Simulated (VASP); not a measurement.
# Ca7Zn8RhF32 (a cell with a defect) in VASP: single point with PBEsol

Aim: the single point of Ca7Zn8RhF32 (a cell with a defect) with PBEsol.

Everything below comes from runs of VASP 6.6.1. Logs are shortened: lines on timing, memory, paths and dates and some standing lists are left out, and cuts for length are marked.

## Step 1: The cell of the first run

The cell holds a defect, 48 atoms: a = 7.427 Å, b = 7.427 Å, c = 10.989 Å, α = 90.00°, β = 90.00°, γ = 90.00°.

## Step 2: Single point, PBEsol, collinear spin, ferromagnetic start

Input file INCAR:

```
PREC = Accurate
ENCUT = 520
EDIFF = 1E-7
ISMEAR = -1
SIGMA = 0.01
LREAL = Auto
LASPH = T
NELM = 150
ALGO = Normal
ISIF = 2
LWAVE = F
LCHARG = T
ISPIN = 2
MAGMOM = 0 0 0 0 0 0 0 2 0 0 0 0 0 0 0 0 0 0 0 0 0 0 0 0 0 0 0 0 0 0 0 0 0 0 0 0 0 0 0 0 0 0 0 0 0 0 0 0
LORBIT = 11
NUPDOWN = 2.0
LMAXMIX = 4
GGA = PS
LELF = T
LVHAR = T
NBANDS = 236
NELECT = 406.0
```

Input file KPOINTS:

```
regular mesh
0
Gamma
  1 1 1
```

Input file POSCAR:

```
Ca7Zn8RhF32
1.0
    5.2514896800      5.2514896800      0.0000000000
   -5.2514896800      5.2514896800      0.0000000000
    0.0000000000      0.0000000000     10.9894967500
Ca Rh Zn F
7 1 8 32
Direct
    0.2526774800      0.2491734100      0.2542932400
    0.2511552200      0.7536798900      0.7478269700
    0.7489744500      0.2472196400      0.7477624300
    0.7466491500      0.7513896400      0.2547056300
   -0.0005115600      0.0004674500      0.0039659200
    0.0002174300      0.5003072600      0.5011355400
    0.4996310100      0.5005675200     -0.0016961100
    0.5004400100     -0.0001309200      0.5009910100
    0.2461717800      0.2497955500      0.7495834700
    0.2500449700      0.7461310300      0.2524263900
    0.7482637500      0.2545504100      0.2528066100
    0.7543983100      0.7510816100      0.7495340600
    0.0002776600      0.0002347900      0.4933503700
   -0.0005962700      0.5005348400      0.0011061800
    0.4997966300      0.0007985500      0.0011454800
    0.5000303000      0.4994151400      0.5089139600
    0.4691669500      0.2493389200      0.6650317000
    0.4677745300      0.7120544600      0.1591047000
    0.9709354500      0.2154742100      0.1605640800
    0.9742075400      0.7036211300      0.6657894300
    0.0445232200      0.2284062900      0.4150974100
    0.0415636600      0.7226760400      0.9134472100
    0.5402569900      0.2198063200      0.9111186700
    0.5316179900      0.7095374300      0.4055355900
    0.4710248900      0.2908156300      0.4037855500
    0.4581751100      0.7811733000      0.9120329400
    0.9573442800      0.2781286800      0.9137319400
    0.9571747300      0.7722188100      0.4146112200
    0.0260756000      0.2972031300      0.6661081800
    0.0279631200      0.7850162900      0.1602080400
    0.5316889400      0.2874184700      0.1580498700
    0.5308349700      0.7517908700      0.6660411700
    0.2217291000      0.4584314400      0.0886832200
    0.2099315500      0.9697068600      0.5972642600
    0.7282925700      0.4569671300      0.5876223700
    0.7188354200      0.9592196100      0.0908176400
    0.2845289100      0.4719910800      0.8418807400
    0.2517572500      0.9693530100      0.3363790000
    0.7976734200      0.4742293600      0.3361781800
    0.7869896300      0.9683230600      0.8437952300
    0.2118049600      0.0326243800      0.8434496000
    0.2038089400      0.5262644800      0.3365343000
    0.7496778400      0.0313064000      0.3370204100
    0.7151187300      0.5289485900      0.8420028000
    0.2801096000      0.0412397900      0.0905149200
    0.2721819000      0.5436063300      0.5875785400
    0.7909070200      0.0306506800      0.5975680100
    0.7772306800      0.5424321300      0.0887818400
```

Potentials or basis: VASP PAW PBE potentials, release 64 (Ca_sv, Rh_pv, Zn, F).

On the command line:

```bash
$ cat potpaw_PBE.64/Ca_sv/POTCAR potpaw_PBE.64/Rh_pv/POTCAR potpaw_PBE.64/Zn/POTCAR potpaw_PBE.64/F/POTCAR > POTCAR
$ mpirun -np 1 vasp_gam > vasp.out
```

OUTCAR:

```text
PREC = Accurate
   ENCUT = 520
   EDIFF = 1E-7
   ISMEAR = -1
   LREAL = Auto
   LASPH = T
   NELM = 150
   ISIF = 2
   ISPIN = 2
   LORBIT = 11
   NUPDOWN = 2.0
   GGA = PS
   NELECT = 406.0

 ion  position               nearest neighbor table
   1  0.253  0.249  0.254-  38 2.27  42 2.28  25 2.33  31 2.34  19 2.35  21 2.35  45 2.38  33 2.40

   2  0.251  0.754  0.748-  32 2.26  20 2.28  34 2.32  41 2.34  37 2.35  46 2.36  26 2.38  22 2.41

   3  0.749  0.247  0.748-  17 2.27  29 2.28  47 2.33  40 2.34  44 2.35  35 2.36  23 2.38  27 2.40
[... 49 lines left out ...]
  47  0.791  0.031  0.598-  13 1.94   3 2.33   8 2.42
  48  0.777  0.542  0.089-  14 1.94   7 2.31   4 2.41

  LATTYP: Found a simple tetragonal cell.
 ALAT       =     7.4267279281
 C/A-ratio  =     1.4797225449

  Lattice vectors:

 A1 = (   5.2514896800,   5.2514896800,   0.0000000000)
 A2 = (  -5.2514896800,   5.2514896800,   0.0000000000)
 A3 = (   0.0000000000,   0.0000000000,  10.9894967500)

Analysis of symmetry for initial positions (statically):
=====================================================================
 Subroutine PRICEL returns:
 Original cell was already a primitive cell.

 Routine SETGRP: Setting up the symmetry group for a
 simple tetragonal supercell.

 Subroutine GETGRP returns: Found  1 space group operations
 (whereof  1 operations were pure point group operations)
 out of a pool of 16 trial point group operations.

The static configuration has the point symmetry C_1 .

Analysis of symmetry for dynamics (positions and initial velocities):
=====================================================================
 Subroutine PRICEL returns:
 Original cell was already a primitive cell.

 Routine SETGRP: Setting up the symmetry group for a
 simple tetragonal supercell.

 Subroutine GETGRP returns: Found  1 space group operations
 (whereof  1 operations were pure point group operations)
 out of a pool of 16 trial point group operations.

The dynamic configuration has the point symmetry C_1 .

Analysis of structural, dynamic, and magnetic symmetry:
=====================================================================
 Subroutine PRICEL returns:
 Original cell was already a primitive cell.

 Routine SETGRP: Setting up the symmetry group for a
 simple tetragonal supercell.

 Subroutine GETGRP returns: Found  1 space group operations
 (whereof  1 operations were pure point group operations)
 out of a pool of 16 trial point group operations.

The overall configuration has the point symmetry C_1 .

 Subroutine INISYM returns: Found  1 space group operations
 (whereof  1 operations are pure point group operations),
 and found     1 'primitive' translations

----------------------------------------------------------------------------------------

                                     Primitive cell

  volume of cell :     606.1398

  direct lattice vectors                    reciprocal lattice vectors
     5.251489680  5.251489680  0.000000000     0.095211079  0.095211079  0.000000000
    -5.251489680  5.251489680  0.000000000    -0.095211079  0.095211079  0.000000000
     0.000000000  0.000000000 10.989496750     0.000000000  0.000000000  0.090995978

  length of vectors
     7.426727928  7.426727928 10.989496750     0.134648800  0.134648800  0.090995978

  position of ions in fractional coordinates (direct lattice)
     0.252677480  0.249173410  0.254293240
     0.251155220  0.753679890  0.747826970
     0.748974450  0.247219640  0.747762430
     0.746649150  0.751389640  0.254705630
     0.999488440  0.000467450  0.003965920
     0.000217430  0.500307260  0.501135540
[... 40 lines left out ...]
     0.790907020  0.030650680  0.597568010
     0.777230680  0.542432130  0.088781840

  ion indices of the primitive-cell ions
   primitive index   ion index
                 1           1
[... 73 lines left out ...]

 Following reciprocal coordinates:
            Coordinates               Weight
  0.000000  0.000000  0.000000      1.000000
   k-points           NKPTS =      1   k-points in BZ     NKDIM =      1   number of bands    NBANDS=    236
   number of dos      NEDOS =    301   number of ions     NIONS =     48
   total plane-waves  NPLWV = 263424
   dimension x,y,z NGX =    56 NGY =   56 NGZ =   84
   dimension x,y,z NGXF=   112 NGYF=  112 NGZF=  168
   ions per type =               7   1   8  32
   NGX,Y,Z   is equivalent  to a cutoff of  12.54, 12.54, 12.71 a.u.
   NGXF,Y,Z  is equivalent  to a cutoff of  25.07, 25.07, 25.41 a.u.
 SYSTEM =  unknown system
   PREC   = accura    normal or accurate (medium, high low for compatibility)
   ISTART =      0    job   : 0-new  1-cont  2-samecut
   ICHARG =      2    charge: 1-file 2-atom 10-const
   ISPIN  =      2    spin polarized calculation?
   LNONCOLLINEAR =      F non collinear calculations
   LSORBIT =      F    spin-orbit coupling
   LASPH  =      T    aspherical Exc in radial PAW
   ENCUT  =  520.0 eV  38.22 Ry    6.18 a.u.  13.81 13.81 20.43*2*pi/ulx,y,z
   NELM   =    150;   NELMIN=  2; NELMDL= -5     # of ELM steps
   EDIFF  = 0.1E-06   stopping-criterion for ELM
   LREAL  =      T    real-space projection
   EDIFFG = 0.1E-05   stopping-criterion for IOM
   NSW    =      0    number of steps for IOM
   IBRION =     -1    ionic relax: 0-MD 1-quasi-New 2-CG
   NFREE  =      0    steps in history (QN), initial steepest desc. (CG)
   ISIF   =      2    stress and relaxation
   ISYM   =      2    0-nonsym 1-usesym 2-fastsym
   POTIM  = 0.5000    time-step for ionic-motion
   TEBEG  =    0.0;   TEEND  =   0.0 temperature during run
   PSTRESS=    0.0 pullay stress
   NELECT =     406.0000    total number of electrons
   NUPDOWN=       2.0000    fix difference up-down
   EMIN   =  10.00;   EMAX   =-10.00  energy-range for DOS
   EFERMI =   0.00;   METHOD = LEGACY
   ISMEAR =    -1;   SIGMA  =   0.01  broadening in eV -4-tet -1-fermi 0-gaus
   EFERMI_NEDOS =   21; number of points for ismear=-14 and -15
   IALGO  =     38    algorithm
   IMIX   =      4    mixing-type and parameters
     AMIX     =   0.40;   BMIX     =  1.00
     AMIX_MAG =   1.60;   BMIX_MAG =  1.00
  volume/ion in A,a.u.               =      12.63        85.22
  Fermi-wavevector in a.u.,A,eV,Ry     =   1.432383  2.706812 27.915369  2.051722
  Thomas-Fermi vector in A             =   2.552017
   LORBIT       =     11    0 simple, 1 ext, 2 COOP (PROOUT), +10 PAW based schemes
   GGA     = PS    functional components
   LHFCALC =     F    Hartree Fock is set to
   AEXX    =    0.0000 exact exchange contribution
   IVDW    =     0    specifies the selected vdW correction
   LEPSILON=     F    determine dielectric tensor
   LRPA    =     F    only Hartree local field effects (RPA)
 spin polarized calculation
  energy-cutoff  :      520.00
  volume of cell :      606.14
 maximum number of plane-waves:      8157
 NGX is ok and might be reduce to    54
   NGX = 27   NGY = 27   NGZ = 41

 number of electron     406.0000097 magnetization       1.9999998

 Free energy of the ion-electron system (eV)
  ---------------------------------------------------
  ext. energy  EPLUGINS =         0.00000000
  ---------------------------------------------------
  free energy    TOTEN  =      -234.55952361 eV

  energy without entropy =     -234.55951941  energy(sigma->0) =     -234.55952151

 E-fermi :   3.6318     XC(G=0): -10.2853

 val. band max:        3.5223509248   @ k =   0.0000   0.0000   0.0000
 cond. band min:       3.6986261571   @ k =   0.0000   0.0000   0.0000
 fundamental gap:      0.1762752323
 Fermi energy:         3.0716261683

 spin component 1

 k-point     1 :       0.0000    0.0000    0.0000
  band No.  band energies     occupation
      1     -42.9790      1.00000
      2     -42.4824      1.00000
      3     -42.3154      1.00000
      4     -37.4473      1.00000
      5     -37.4357      1.00000
      6     -37.3109      1.00000
[... 207 lines left out ...]
    214       7.4251      0.00000
    215       7.4659      0.00000
 Fermi energy:         3.6318445634

 spin component 2

 k-point     1 :       0.0000    0.0000    0.0000
  band No.  band energies     occupation
      1     -41.3843      1.00000
      2     -41.1602      1.00000
      3     -41.0769      1.00000
      4     -37.4473      1.00000
      5     -37.4357      1.00000
      6     -37.3108      1.00000
[... 207 lines left out ...]
    214       7.4667      0.00000
    215       7.5346      0.00000
 [bands above 215 left out]

------------------------ aborting loop because EDIFF is reached ----------------------------------------

  FORCE on cell =-STRESS in cart. coord.  units (eV):
  Direction    XX          YY          ZZ          XY          YZ          ZX
  --------------------------------------------------------------------------------------
  -------------------------------------------------------------------------------------
  Total       10.9075213     10.2640163      8.4160185     -1.6595142     -0.1226381      0.2354314
  in kB       28.8312730     27.1303303     22.2456158     -4.3865060     -0.3241628      0.6223033
  external PRESSURE =      26.0690730 kB  Pullay stress =       0.0000000 kB

 VOLUME and BASIS-vectors are now :
 -----------------------------------------------------------------------------
  energy-cutoff  :      520.00
  volume of cell :      606.14
      direct lattice vectors                 reciprocal lattice vectors
     5.251489680  5.251489680  0.000000000     0.095211079  0.095211079  0.000000000
    -5.251489680  5.251489680  0.000000000    -0.095211079  0.095211079  0.000000000
     0.000000000  0.000000000 10.989496750     0.000000000  0.000000000  0.090995978

 POSITION                                       TOTAL-FORCE (eV/Angst)
 -----------------------------------------------------------------------------------
      0.01840      2.63546      2.79455         0.001140      0.019010     -0.052862
     -2.63900      5.27688      8.21824         0.069191      0.004645      0.062473
      2.63496      5.23150      8.21753        -0.069816     -0.008626      0.062239
     -0.02489      7.86694      2.79909        -0.001521     -0.008228     -0.055462
      5.24635      5.25126      0.04358         0.000139     -0.000729     -0.019116
     -2.62622      2.62850      5.50723         0.000044      0.002100      0.027300
[... 40 lines left out ...]
      3.99248      4.31440      6.56697        -0.120788     -0.163621      0.146363
      1.23304      6.93020      0.97567        -0.039208     -0.022967      0.054483
 -----------------------------------------------------------------------------------
    total drift:                                0.003591     -0.005318      0.006785

  FREE ENERGIE OF THE ION-ELECTRON SYSTEM (eV)
  ---------------------------------------------------
  free  energy   TOTEN  =      -234.5595236081 eV

  energy  without entropy=     -234.5595194093  energy(sigma->0) =     -234.55952151

 total charge

# of ion       s       p       d       tot
------------------------------------------
    1        2.021   5.874   0.237   8.132
    2        2.022   5.874   0.238   8.133
    3        2.021   5.874   0.237   8.132
    4        2.021   5.874   0.237   8.132
    5        2.021   5.873   0.234   8.129
    6        2.025   5.880   0.256   8.161
[... 40 lines left out ...]
   47        1.732   4.343   0.000   6.075
   48        1.732   4.365   0.000   6.097
--------------------------------------------------
tot         72.672 190.084  88.501 351.257

 magnetization (x)

# of ion       s       p       d       tot
------------------------------------------
    1       -0.000   0.000   0.000   0.000
    2       -0.000   0.000  -0.000  -0.000
    3       -0.000   0.000  -0.000  -0.000
    4       -0.000   0.000   0.000   0.000
    5       -0.000  -0.000  -0.000  -0.000
    6       -0.000   0.000   0.000  -0.000
[... 40 lines left out ...]
   47        0.002   0.023   0.000   0.025
   48       -0.000   0.000   0.000  -0.000
--------------------------------------------------
tot          0.013   0.116   1.782   1.911
```

Run time: 20 min. Hardware: 1 thread of Intel Xeon Platinum 8259CL at 2.50GHz (Skylake/Cascade Lake), shared host; peak memory 0.83 GiB.

What came out:

- Free energy: -234.5595 eV
- Largest force: 0.828 eV/Å
- Net moment: 2.00 μB per cell
- Site moments: Ca +0.00, -0.00 (each value once); Rh +1.79; Zn -0.00, +0.00 (each value once); F +0.00, -0.00, +0.01, +0.03, +0.02 (each value once) μB
- Valence electrons inside the program's atomic spheres: Ca 8.13, 8.16 (each value once); Rh 13.42; Zn 10.74, 10.71, 10.73 (each value once); F 6.09, 6.10, 6.11, 6.08 (each value once)

Forces on the atoms (eV/Å):
```
Ca   0.001  0.019 -0.053
Ca   0.069  0.005  0.062
Ca  -0.070 -0.009  0.062
Ca  -0.002 -0.008 -0.055
Ca   0.000 -0.001 -0.019
Ca   0.000  0.002  0.027
Ca   0.002 -0.001 -0.028
Rh   0.051 -0.045 -0.825
Zn   0.049  0.064  0.004
Zn   0.029 -0.002 -0.033
Zn  -0.020 -0.009 -0.032
Zn  -0.045 -0.066  0.007
Zn  -0.005 -0.003 -0.102
Zn   0.002  0.000 -0.014
Zn  -0.001 -0.002 -0.023
Zn  -0.002 -0.004  0.109
F   -0.021  0.101 -0.009
F    0.039  0.039 -0.036
F    0.033  0.029 -0.027
F    0.078  0.033 -0.077
F   -0.010  0.012 -0.016
F   -0.029  0.040 -0.037
F   -0.025  0.045 -0.019
F    0.061 -0.041 -0.051
F   -0.138  0.104 -0.102
F    0.025 -0.042 -0.019
F    0.028 -0.037 -0.039
F    0.016 -0.014 -0.019
F   -0.082 -0.033 -0.081
F   -0.035 -0.031 -0.026
F   -0.038 -0.036 -0.036
F    0.036 -0.112  0.041
F    0.042  0.019  0.050
F    0.140  0.145  0.147
F    0.057  0.036  0.009
F    0.049  0.034  0.056
F   -0.059  0.042  0.057
F    0.052  0.242  0.315
F   -0.016  0.084  0.065
F   -0.031  0.059  0.040
F    0.034 -0.061  0.043
F    0.011 -0.078  0.064
F   -0.070 -0.227  0.304
F    0.057 -0.039  0.055
F   -0.048 -0.031  0.051
F   -0.056 -0.039  0.011
F   -0.121 -0.164  0.146
F   -0.039 -0.023  0.054
```

Caveat: the k points lie up to 0.85 Å⁻¹ apart, too coarse for converged energies, forces and pressures; the cell carries a net charge on a neutralising background, which shifts energy and pressure; the cell is charged against a uniform background, so pressure and absolute levels hang on convention; the PAW data sets were made with another functional, which shifts forces and pressure a little; the total moment is fixed, so each spin has its own Fermi level and the state may be an excited one.
